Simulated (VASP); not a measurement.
# MnSb (P6_3/mmc) in VASP: single point with r2SCAN

Aim: the single point of MnSb with r2SCAN.

All numbers are computed with VASP 6.6.1; they aren't measurements. Logs are shortened: lines on timing, memory, paths and dates and some standing lists are left out, and cuts for length are marked.

## (1) The cell of the first run

It takes space group P6_3/mmc (No. 194, hexagonal). Conventional cell: a = 4.150 Å, b = 4.150 Å, c = 5.780 Å, α = 90.00°, β = 90.00°, γ = 120.00°. Within 3.8 Å of Sb (site symmetry -6m2) lie 6 Mn at 2.80 Å and 6 Sb at 3.75 Å. Mn (site symmetry -3m) has 6 Sb at 2.80 Å and 2 Mn at 2.89 Å within 3.7 Å.

## (2) Single point, r2SCAN, collinear spin, ferromagnetic start

INCAR

```
PREC = Accurate
ENCUT = 520
EDIFF = 1E-6
ISMEAR = -1
SIGMA = 0.05
LREAL = F
LASPH = T
NELM = 150
ALGO = Normal
ISIF = 2
LWAVE = F
LCHARG = F
ISPIN = 2
MAGMOM = 0 0 4 4
LORBIT = 11
LMAXMIX = 4
METAGGA = R2SCAN
LMIXTAU = T
NBANDS = 30
```

KPOINTS

```
regular mesh
0
Gamma
  8 8 5
```

POSCAR

```
MnSb
1.0
    4.1500000000      0.0000000000      0.0000000000
   -2.0750000000      3.5940054257      0.0000000000
    0.0000000000      0.0000000000      5.7800000000
Sb Mn
2 2
Direct
    0.6666666667      0.3333333333      0.7500000000
    0.3333333333      0.6666666667      0.2500000000
    0.0000000000      0.0000000000      0.5000000000
    0.0000000000      0.0000000000      0.0000000000
```

Potentials or basis: VASP PAW PBE potentials, release 64 (Sb, Mn_pv).

Launch:

```sh
cat potpaw_PBE.64/Sb/POTCAR potpaw_PBE.64/Mn_pv/POTCAR > POTCAR
mpirun -np 1 vasp_std > vasp.out
```

OUTCAR:

```text
PREC = Accurate
   ENCUT = 520
   EDIFF = 1E-6
   ISMEAR = -1
   LREAL = F
   LASPH = T
   NELM = 150
   ISIF = 2
   ISPIN = 2
   LORBIT = 11
   METAGGA = R2SCAN

 ion  position               nearest neighbor table
   1  0.667  0.333  0.750-   3 2.80   4 2.80   3 2.80   4 2.80   3 2.80   4 2.80   2 3.75   2 3.75
                             2 3.75   2 3.75   2 3.75   2 3.75
   2  0.333  0.667  0.250-   3 2.80   4 2.80   3 2.80   4 2.80   3 2.80   4 2.80   1 3.75   1 3.75
                             1 3.75   1 3.75   1 3.75   1 3.75
   3  0.000  0.000  0.500-   1 2.80   2 2.80   2 2.80   1 2.80   1 2.80   2 2.80   4 2.89   4 2.89

   4  0.000  0.000  0.000-   1 2.80   2 2.80   2 2.80   1 2.80   1 2.80   2 2.80   3 2.89   3 2.89

  LATTYP: Found a hexagonal cell.
 ALAT       =     4.1500000000
 C/A-ratio  =     1.3927710843

  Lattice vectors:

 A1 = (   4.1500000000,   0.0000000000,   0.0000000000)
 A2 = (  -2.0750000000,   3.5940054257,   0.0000000000)
 A3 = (   0.0000000000,   0.0000000000,   5.7800000000)

Analysis of symmetry for initial positions (statically):
=====================================================================
 Subroutine PRICEL returns:
 Original cell was already a primitive cell.

 Routine SETGRP: Setting up the symmetry group for a
 hexagonal supercell.

 Subroutine GETGRP returns: Found 24 space group operations
 (whereof 12 operations were pure point group operations)
 out of a pool of 24 trial point group operations.

The static configuration has the point symmetry D_3d.
 The point group associated with its full space group is D_6h.

Analysis of symmetry for dynamics (positions and initial velocities):
=====================================================================
 Subroutine PRICEL returns:
 Original cell was already a primitive cell.

 Routine SETGRP: Setting up the symmetry group for a
 hexagonal supercell.

 Subroutine GETGRP returns: Found 24 space group operations
 (whereof 12 operations were pure point group operations)
 out of a pool of 24 trial point group operations.

The dynamic configuration has the point symmetry D_3d.
 The point group associated with its full space group is D_6h.

Analysis of structural, dynamic, and magnetic symmetry:
=====================================================================
 Subroutine PRICEL returns:
 Original cell was already a primitive cell.

 Routine SETGRP: Setting up the symmetry group for a
 hexagonal supercell.

 Subroutine GETGRP returns: Found 24 space group operations
[... 135 lines left out ...]
   AEXX    =    0.0000 exact exchange contribution
   IVDW    =     0    specifies the selected vdW correction
   LEPSILON=     F    determine dielectric tensor
   LRPA    =     F    only Hartree local field effects (RPA)
 spin polarized calculation
  energy-cutoff  :      520.00
  volume of cell :       86.21
 maximum number of plane-waves:      2350
 NGX is ok and might be reduce to    32
   NGX = 15   NGY = 15   NGZ = 21

 number of electron      36.0000010 magnetization       7.3735417

 Free energy of the ion-electron system (eV)
  ---------------------------------------------------
  ext. energy  EPLUGINS =         0.00000000
  ---------------------------------------------------
  free energy    TOTEN  =       -82.00007161 eV

  energy without entropy =      -81.98577660  energy(sigma->0) =      -81.99292410

 E-fermi :   7.8033     XC(G=0): -11.2490

 val. band max:        7.7784046964   @ k =   0.3750   0.0000   0.4000
 cond. band min:       7.8329452595   @ k =   0.2500   0.1250   0.2000
 fundamental gap:      0.0545405631
 Fermi energy:         7.8033045038

 spin component 1

 k-point     1 :       0.0000    0.0000    0.0000
  band No.  band energies     occupation
      1     -44.9987      1.00000
      2     -44.9986      1.00000
      3     -44.9913      1.00000
      4     -44.9912      1.00000
      5     -44.8630      1.00000
      6     -44.7835      1.00000
[... 781 lines left out ...]
     29      15.7733      0.00000
     30      17.2172      0.00000

 [... further k-points ...]

 spin component 2

 k-point     1 :       0.0000    0.0000    0.0000
  band No.  band energies     occupation
      1     -39.6894      1.00000
      2     -39.6892      1.00000
      3     -39.6788      1.00000
      4     -39.6786      1.00000
      5     -39.6781      1.00000
      6     -39.5718      1.00000
[... 781 lines left out ...]
     29      16.5822      0.00000
     30      18.0333      0.00000

 [... further k-points ...]

------------------------ aborting loop because EDIFF is reached ----------------------------------------

  FORCE on cell =-STRESS in cart. coord.  units (eV):
  Direction    XX          YY          ZZ          XY          YZ          ZX
  --------------------------------------------------------------------------------------
  -------------------------------------------------------------------------------------
  Total       -0.0144785     -0.0144785      0.0467203     -0.0000000      0.0000000      0.0000000
  in kB       -0.2690782     -0.2690782      0.8682830     -0.0000000      0.0000000      0.0000000
  external PRESSURE =       0.1100422 kB  Pullay stress =       0.0000000 kB

 VOLUME and BASIS-vectors are now :
 -----------------------------------------------------------------------------
  energy-cutoff  :      520.00
  volume of cell :       86.21
      direct lattice vectors                 reciprocal lattice vectors
     4.150000000  0.000000000  0.000000000     0.240963855  0.139120547  0.000000000
    -2.075000000  3.594005426  0.000000000     0.000000000  0.278241094  0.000000000
     0.000000000  0.000000000  5.780000000     0.000000000  0.000000000  0.173010381

 POSITION                                       TOTAL-FORCE (eV/Angst)
 -----------------------------------------------------------------------------------
      2.07500      1.19800      4.33500        -0.000000      0.000000      0.000000
     -0.00000      2.39600      1.44500         0.000000      0.000000      0.000000
      0.00000      0.00000      2.89000        -0.000000     -0.000000      0.000000
      0.00000      0.00000      0.00000        -0.000000     -0.000000      0.000000
 -----------------------------------------------------------------------------------
    total drift:                               -0.000000      0.000000      0.000000

  FREE ENERGIE OF THE ION-ELECTRON SYSTEM (eV)
  ---------------------------------------------------
  free  energy   TOTEN  =       -82.0000716143 eV

  energy  without entropy=      -81.9857765951  energy(sigma->0) =      -81.99292410

 total charge

# of ion       s       p       d       tot
------------------------------------------
    1        1.129   1.312   0.039   2.479
    2        1.129   1.312   0.039   2.479
    3        0.294   6.222   4.972  11.488
    4        0.294   6.222   4.972  11.488
--------------------------------------------------
tot          2.845  15.066  10.022  27.934

 magnetization (x)

# of ion       s       p       d       tot
------------------------------------------
    1        0.014  -0.202   0.004  -0.183
    2        0.014  -0.202   0.004  -0.183
    3        0.044   0.033   3.745   3.822
    4        0.044   0.033   3.745   3.822
--------------------------------------------------
tot          0.117  -0.338   7.499   7.278
```

OSZICAR:

```text
N       E                     dE             d eps       ncg     rms          rms(c)
DAV:   1     0.267711133397E+03    0.26771E+03   -0.19499E+04  3960   0.125E+03
DAV:   2    -0.718683144639E+02   -0.33958E+03   -0.32652E+03  3764   0.355E+02
[... 12 lines left out ...]
DAV:  15    -0.820000375991E+02   -0.10551E-04   -0.84599E-05  3810   0.576E-02    0.248E-02
DAV:  16    -0.820000530057E+02   -0.15407E-04   -0.43059E-06  4014   0.165E-02    0.182E-02
DAV:  17    -0.820000590608E+02   -0.60551E-05   -0.29094E-06  3804   0.115E-02    0.488E-03
DAV:  18    -0.820000737850E+02   -0.14724E-04   -0.13989E-06  2914   0.903E-03    0.248E-03
DAV:  19    -0.820000718069E+02    0.19782E-05   -0.17179E-07  2016   0.321E-03    0.120E-03
DAV:  20    -0.820000716143E+02    0.19259E-06   -0.28970E-08  2004   0.113E-03
   1 F= -.82000072E+02 E0= -.81992924E+02  d E =-.142950E-01  mag=     7.3735
```

stdout:

```text
POSCAR found type information on POSCAR SbMn
 POSCAR found :  2 types and       4 ions
 scaLAPACK will be used
 -----------------------------------------------------------------------------
|                                                                             |
|                                                                             |
|     You enforced a specific xc type in the INCAR file but a different       |
|     I HOPE YOU KNOW WHAT YOU ARE DOING!                                     |
|                                                                             |
 -----------------------------------------------------------------------------

 LDA part: xc-table for (None), standard interpolation
 POSCAR, INCAR and KPOINTS ok, starting setup
 FFT: planning ... GRIDC
 FFT: planning ... GRID_SOFT
 FFT: planning ... GRID
 WAVECAR not read
 entering main loop
```

Wall time 8.4 min (1 thread of AMD EPYC 7R13, shared host); peak memory 0.34 GiB.

Results:

```yaml
Free_energy: -82.0001 eV
Pressure: 0.0 GPa
Net_moment: 7.37 μB per cell
Site_moments: Sb -0.18; Mn +3.82 μB
Valence_electrons_inside_the_program's_atomic_spheres: Sb 2.48; Mn 11.49
```

Caveat: the PAW data sets were made with another functional, which shifts forces and pressure a little; spin-orbit coupling is left out, which moves the levels of the heavy elements; the run started ferromagnetic, and an antiferromagnetic order may lie lower in energy.
